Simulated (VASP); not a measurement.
# PbAu2 (Fd-3m) in VASP: single point with r2SCAN

Aim: the single point of PbAu2 with r2SCAN.

Everything below comes from runs of VASP 6.6.1. Logs are shortened: lines on timing, memory, paths and dates and some standing lists are left out, and cuts for length are marked.

## 1. The cell of the first run

It takes space group Fd-3m (No. 227, cubic). The conventional cell has a = 7.958 Å, b = 7.958 Å, c = 7.958 Å, α = 90.00°, β = 90.00°, γ = 90.00°. Within 4.3 Å of Pb (site symmetry -43m) lie 12 Au at 3.30 Å and 4 Pb at 3.45 Å. Within 3.7 Å of Au (site symmetry -3m) lie 6 Au at 2.81 Å and 6 Pb at 3.30 Å.

## 2. Single point, r2SCAN

The input, POSCAR:

```
PbAu2
1.0
    0.0000000000      3.9790930000      3.9790930000
    3.9790930000      0.0000000000      3.9790930000
    3.9790930000      3.9790930000      0.0000000000
Pb Au
2 4
Direct
    0.0000000000      0.0000000000      0.0000000000
    0.2500000000      0.2500000000      0.2500000000
    0.6250000000      0.6250000000      0.6250000000
    0.1250000000      0.6250000000      0.6250000000
    0.6250000000      0.6250000000      0.1250000000
    0.6250000000      0.1250000000      0.6250000000
```

The input, INCAR.step1:

```
SYSTEM = PbAu2
PREC     = Accurate       ! precision mode
ENCUT    = 520            ! plane-wave cutoff, eV
ISMEAR   = 1              ! smearing method
SIGMA    = 0.216          ! smearing width, eV
LREAL    = .False.        ! projectors in reciprocal space
LASPH    = .True.         ! aspherical terms in the spheres
NELM     = 100            ! most SCF steps
NBANDS   = 45             ! bands
GGA      = PE             ! functional
ALGO     = Normal         ! electronic algorithm
EDIFF    = 1E-4           ! SCF threshold, eV
LWAVE    = .True.         ! write WAVECAR
LCHARG   = .False.        ! write CHGCAR
```

The input, INCAR.step2:

```
SYSTEM = PbAu2
PREC     = Accurate       ! precision mode
ENCUT    = 520            ! plane-wave cutoff, eV
EDIFF    = 1E-6           ! SCF threshold, eV
ISMEAR   = 1              ! smearing method
SIGMA    = 0.216          ! smearing width, eV
LREAL    = .False.        ! projectors in reciprocal space
LASPH    = .True.         ! aspherical terms in the spheres
NELM     = 100            ! most SCF steps
ALGO     = Normal         ! electronic algorithm
ISIF     = 2              ! what is computed and relaxed
LWAVE    = .False.        ! write WAVECAR
LCHARG   = .False.        ! write CHGCAR
METAGGA  = R2SCAN         ! meta-GGA
LMIXTAU  = .True.       
NBANDS   = 45             ! bands
ISTART   = 1
```

The input, KPOINTS:

```
Automatic mesh
0
Gamma
  7 7 7
  0 0 0
```

Potentials or basis: VASP PAW PBE potentials, release 64 (Pb_d, Au).

Command:

```
$ cat potpaw_PBE.64/Pb_d/POTCAR potpaw_PBE.64/Au/POTCAR > POTCAR
$ cp INCAR.step1 INCAR
$ mpirun -np 1 vasp_std > vasp.out
$ cp INCAR.step2 INCAR
$ mpirun -np 1 vasp_std > vasp.out
```

OUTCAR:

```text
SYSTEM = PbAu2
   PREC = Accurate
   ENCUT = 520
   EDIFF = 1E-6
   ISMEAR = 1
   LREAL = .False.
   LASPH = .True.
   NELM = 100
   ISIF = 2
   METAGGA = R2SCAN
   ISTART = 1

 ion  position               nearest neighbor table
   1  0.000  0.000  0.000-   3 3.30   5 3.30   6 3.30   3 3.30   4 3.30   5 3.30   3 3.30   4 3.30
                             6 3.30   4 3.30   5 3.30   6 3.30   2 3.45   2 3.45   2 3.45   2 3.45
   2  0.250  0.250  0.250-   4 3.30   5 3.30   6 3.30   3 3.30   4 3.30   6 3.30   3 3.30   4 3.30
                             5 3.30   3 3.30   5 3.30   6 3.30   1 3.45   1 3.45   1 3.45   1 3.45
   3  0.625  0.625  0.625-   4 2.81   5 2.81   6 2.81   5 2.81   6 2.81   4 2.81   1 3.30   2 3.30
                             1 3.30   2 3.30   1 3.30   2 3.30
   4  0.125  0.625  0.625-   3 2.81   5 2.81   6 2.81   3 2.81   5 2.81   6 2.81   2 3.30   1 3.30
                             1 3.30   2 3.30   2 3.30   1 3.30
   5  0.625  0.625  0.125-   3 2.81   3 2.81   4 2.81   6 2.81   6 2.81   4 2.81   1 3.30   2 3.30
                             1 3.30   2 3.30   1 3.30   2 3.30
   6  0.625  0.125  0.625-   3 2.81   5 2.81   3 2.81   4 2.81   5 2.81   4 2.81   2 3.30   1 3.30
                             2 3.30   2 3.30   1 3.30   1 3.30

  LATTYP: Found a face centered cubic cell.
 ALAT       =     7.9581860000

  Lattice vectors:

 A1 = (   0.0000000000,   3.9790930000,   3.9790930000)
 A2 = (   3.9790930000,   0.0000000000,   3.9790930000)
 A3 = (   3.9790930000,   3.9790930000,   0.0000000000)

Analysis of symmetry for initial positions (statically):
=====================================================================
 Subroutine PRICEL returns:
 Original cell was already a primitive cell.

 Routine SETGRP: Setting up the symmetry group for a
 face centered cubic supercell.

 Subroutine GETGRP returns: Found 48 space group operations
 (whereof 24 operations were pure point group operations)
 out of a pool of 48 trial point group operations.

The static configuration has the point symmetry T_d .
 The point group associated with its full space group is O_h .

Analysis of symmetry for dynamics (positions and initial velocities):
=====================================================================
 Subroutine PRICEL returns:
 Original cell was already a primitive cell.

 Routine SETGRP: Setting up the symmetry group for a
 face centered cubic supercell.

 Subroutine GETGRP returns: Found 48 space group operations
 (whereof 24 operations were pure point group operations)
 out of a pool of 48 trial point group operations.

The dynamic configuration has the point symmetry T_d .
 The point group associated with its full space group is O_h .

 Subroutine INISYM returns: Found 48 space group operations
 (whereof 24 operations are pure point group operations),
 and found     1 'primitive' translations

----------------------------------------------------------------------------------------

                                     Primitive cell

  volume of cell :     126.0034

  direct lattice vectors                    reciprocal lattice vectors
     0.000000000  3.979093000  3.979093000    -0.125656777  0.125656777  0.125656777
     3.979093000  0.000000000  3.979093000     0.125656777 -0.125656777  0.125656777
     3.979093000  3.979093000  0.000000000     0.125656777  0.125656777 -0.125656777

  length of vectors
     5.627287287  5.627287287  5.627287287     0.217643921  0.217643921  0.217643921

  position of ions in fractional coordinates (direct lattice)
     0.000000000  0.000000000  0.000000000
     0.250000000  0.250000000  0.250000000
     0.625000000  0.625000000  0.625000000
     0.125000000  0.625000000  0.625000000
     0.625000000  0.625000000  0.125000000
     0.625000000  0.125000000  0.625000000

  ion indices of the primitive-cell ions
   primitive index   ion index
                 1           1
                 2           2
                 3           3
                 4           4
                 5           5
                 6           6

----------------------------------------------------------------------------------------

 KPOINTS: Automatic mesh

Automatic generation of k-mesh.
 Grid dimensions read from file:
 generate k-points for:    7    7    7

 Generating k-lattice:

  Cartesian coordinates                     Fractional coordinates (reciprocal lattice)
    -0.017950968  0.017950968  0.017950968     0.142857143  0.000000000  0.000000000
     0.017950968 -0.017950968  0.017950968     0.000000000  0.142857143  0.000000000
     0.017950968  0.017950968 -0.017950968     0.000000000  0.000000000  0.142857143

  Length of vectors
     0.031091989  0.031091989  0.031091989

  Shift w.r.t. Gamma in fractional coordinates (k-lattice)
     0.000000000  0.000000000  0.000000000

 Subroutine IBZKPT returns following result:
 ===========================================

 Found     20 irreducible k-points:

 Following reciprocal coordinates:
            Coordinates               Weight
  0.000000  0.000000  0.000000      1.000000
  0.142857  0.000000  0.000000      8.000000
  0.285714  0.000000  0.000000      8.000000
  0.428571  0.000000  0.000000      8.000000
  0.142857  0.142857  0.000000      6.000000
  0.285714  0.142857  0.000000     24.000000
[... 12 lines left out ...]
 -0.428571  0.428571  0.142857     24.000000
 -0.285714  0.428571  0.142857     24.000000
   k-points           NKPTS =     20   k-points in BZ     NKDIM =     20   number of bands    NBANDS=     45
   number of dos      NEDOS =    301   number of ions     NIONS =      6
   total plane-waves  NPLWV =  74088
   dimension x,y,z NGX =    42 NGY =   42 NGZ =   42
   dimension x,y,z NGXF=    84 NGYF=   84 NGZF=   84
   ions per type =               2   4
   NGX,Y,Z   is equivalent  to a cutoff of  12.41, 12.41, 12.41 a.u.
   NGXF,Y,Z  is equivalent  to a cutoff of  24.82, 24.82, 24.82 a.u.
 SYSTEM =  PbAu2
   PREC   = accura    normal or accurate (medium, high low for compatibility)
   ISTART =      1    job   : 0-new  1-cont  2-samecut
   ICHARG =      0    charge: 1-file 2-atom 10-const
   ISPIN  =      1    spin polarized calculation?
   LNONCOLLINEAR =      F non collinear calculations
   LSORBIT =      F    spin-orbit coupling
   LASPH  =      T    aspherical Exc in radial PAW
   ENCUT  =  520.0 eV  38.22 Ry    6.18 a.u.  10.46 10.46 10.46*2*pi/ulx,y,z
   NELM   =    100;   NELMIN=  2; NELMDL=  0     # of ELM steps
   EDIFF  = 0.1E-05   stopping-criterion for ELM
   LREAL  =      F    real-space projection
   EDIFFG = 0.1E-04   stopping-criterion for IOM
   NSW    =      0    number of steps for IOM
   IBRION =     -1    ionic relax: 0-MD 1-quasi-New 2-CG
   NFREE  =      0    steps in history (QN), initial steepest desc. (CG)
   ISIF   =      2    stress and relaxation
   ISYM   =      2    0-nonsym 1-usesym 2-fastsym
   POTIM  = 0.5000    time-step for ionic-motion
   TEBEG  =    0.0;   TEEND  =   0.0 temperature during run
   PSTRESS=    0.0 pullay stress
   NELECT =      72.0000    total number of electrons
   NUPDOWN=      -1.0000    fix difference up-down
   EMIN   =  10.00;   EMAX   =-10.00  energy-range for DOS
   EFERMI =   0.00;   METHOD = LEGACY
   ISMEAR =     1;   SIGMA  =   0.22  broadening in eV -4-tet -1-fermi 0-gaus
   EFERMI_NEDOS =   21; number of points for ismear=-14 and -15
   IALGO  =     38    algorithm
   IMIX   =      4    mixing-type and parameters
     AMIX     =   0.40;   BMIX     =  1.00
     AMIX_MAG =   1.60;   BMIX_MAG =  1.00
  volume/ion in A,a.u.               =      21.00       141.72
  Fermi-wavevector in a.u.,A,eV,Ry     =   1.358496  2.567184 25.109693  1.845510
  Thomas-Fermi vector in A             =   2.485324
   LORBIT       =      0    0 simple, 1 ext, 2 COOP (PROOUT), +10 PAW based schemes
   METAGGA = R2SCAN    functional components
   LHFCALC =     F    Hartree Fock is set to
   AEXX    =    0.0000 exact exchange contribution
   IVDW    =     0    specifies the selected vdW correction
   LEPSILON=     F    determine dielectric tensor
   LRPA    =     F    only Hartree local field effects (RPA)
 non-spin polarized calculation
 Methfessel and Paxton  Order N= 1 SIGMA  =   0.22
  energy-cutoff  :      520.00
  volume of cell :      126.00
 maximum number of plane-waves:      3411
 NGX is ok and might be reduce to    42
   NGX = 21   NGY = 21   NGZ = 21

 number of electron      72.0000003 magnetization

 Free energy of the ion-electron system (eV)
  ---------------------------------------------------
  ext. energy  EPLUGINS =         0.00000000
  ---------------------------------------------------
  free energy    TOTEN  =      -315.25697309 eV

  energy without entropy =     -315.25496028  energy(sigma->0) =     -315.25630216

 E-fermi :   8.4920     XC(G=0): -12.4926

 val. band max:        8.3819961838   @ k =  -0.2857   0.4286   0.1429
 cond. band min:       8.5259678349   @ k =   0.4286   0.2857   0.1429
 fundamental gap:      0.1439716511
 Fermi energy:         8.4920214254

 k-point     1 :       0.0000    0.0000    0.0000
  band No.  band energies     occupation
      1      -9.1423      2.00000
      2      -9.1423      2.00000
      3      -9.1423      2.00000
      4      -9.1166      2.00000
      5      -9.1166      2.00000
      6      -8.9758      2.00000
[... 37 lines left out ...]
     44      12.4844     -0.00000
     45      12.4844     -0.00000

 k-point     2 :       0.1429    0.0000    0.0000
  band No.  band energies     occupation
      1      -9.1490      2.00000
      2      -9.1490      2.00000
      3      -9.1388      2.00000
      4      -9.1080      2.00000
      5      -9.1080      2.00000
      6      -8.9891      2.00000
[... 37 lines left out ...]
     44      13.5335      0.00000
     45      13.5335      0.00000

 k-point     3 :       0.2857    0.0000    0.0000
  band No.  band energies     occupation
      1      -9.1550      2.00000
      2      -9.1550      2.00000
      3      -9.1339      2.00000
      4      -9.0984      2.00000
      5      -9.0984      2.00000
      6      -8.9998      2.00000
[... 37 lines left out ...]
     44      15.1242      0.00000
     45      15.1242      0.00000

 k-point     4 :       0.4286    0.0000    0.0000
  band No.  band energies     occupation
      1      -9.1557      2.00000
      2      -9.1557      2.00000
      3      -9.1335      2.00000
      4      -9.0963      2.00000
      5      -9.0963      2.00000
      6      -9.0035      2.00000
[... 709 lines left out ...]
     44      15.3464      0.00000
     45      16.3137      0.00000

 k-point    19 :      -0.4286    0.4286    0.1429
  band No.  band energies     occupation
      1      -9.1715      2.00000
      2      -9.1711      2.00000
      3      -9.1099      2.00000
      4      -9.0766      2.00000
      5      -9.0647      2.00000
      6      -9.0367      2.00000
[... 37 lines left out ...]
     44      14.9155      0.00000
     45      15.5415      0.00000

 k-point    20 :      -0.2857    0.4286    0.1429
  band No.  band energies     occupation
      1      -9.1782      2.00000
      2      -9.1711      2.00000
      3      -9.0965      2.00000
      4      -9.0647      2.00000
      5      -9.0621      2.00000
      6      -9.0453      2.00000
[... 37 lines left out ...]
     44      15.2892      0.00000
     45      15.6108      0.00000

------------------------ aborting loop because EDIFF is reached ----------------------------------------

  FORCE on cell =-STRESS in cart. coord.  units (eV):
  Direction    XX          YY          ZZ          XY          YZ          ZX
  --------------------------------------------------------------------------------------
  -------------------------------------------------------------------------------------
  Total        2.7604154      2.7604154      2.7604154      0.0000000      0.0000000     -0.0000000
  in kB       35.0996478     35.0996478     35.0996478      0.0000000      0.0000000     -0.0000000
  external PRESSURE =      35.0996478 kB  Pullay stress =       0.0000000 kB

 VOLUME and BASIS-vectors are now :
 -----------------------------------------------------------------------------
  energy-cutoff  :      520.00
  volume of cell :      126.00
      direct lattice vectors                 reciprocal lattice vectors
     0.000000000  3.979093000  3.979093000    -0.125656777  0.125656777  0.125656777
     3.979093000  0.000000000  3.979093000     0.125656777 -0.125656777  0.125656777
     3.979093000  3.979093000  0.000000000     0.125656777  0.125656777 -0.125656777

 POSITION                                       TOTAL-FORCE (eV/Angst)
 -----------------------------------------------------------------------------------
      0.00000      0.00000      0.00000         0.000000      0.000000      0.000000
      1.98955      1.98955      1.98955        -0.000000     -0.000000     -0.000000
      4.97387      4.97387      4.97387        -0.000000      0.000000      0.000000
      4.97387      2.98432      2.98432        -0.000000      0.000000      0.000000
      2.98432      2.98432      4.97387        -0.000000      0.000000      0.000000
      2.98432      4.97387      2.98432        -0.000000      0.000000      0.000000
 -----------------------------------------------------------------------------------
    total drift:                                0.000000      0.000000      0.000000

  FREE ENERGIE OF THE ION-ELECTRON SYSTEM (eV)
  ---------------------------------------------------
  free  energy   TOTEN  =      -315.2569730949 eV

  energy  without entropy=     -315.2549602826  energy(sigma->0) =     -315.25630216
```

It took 6.7 min on 1 thread of Intel Xeon Platinum 8259CL at 2.50GHz (Skylake/Cascade Lake), shared host; peak memory 0.33 GiB.

What came out:

* Free energy: -315.2570 eV
* Pressure: 3.5 GPa
* Band gap on the k mesh: zero (bands 36 and 37 overlap by 0.07 eV)

Levels at points of the mesh, in eV from the Fermi level:
```tsv
k point	band 32	band 33	band 34	band 35	band 36	band 37	band 38	band 39	band 40	band 41
(0.00, 0.00, 0.00)	-1.66	-1.66	-0.92	-0.92	-0.92	0.51	1.37	1.37	1.37	3.06
```

Caveat: the cell stands under pressure; the PAW data sets were made with another functional, which shifts forces and pressure a little; spin-orbit coupling is left out, which moves the levels of the heavy elements.
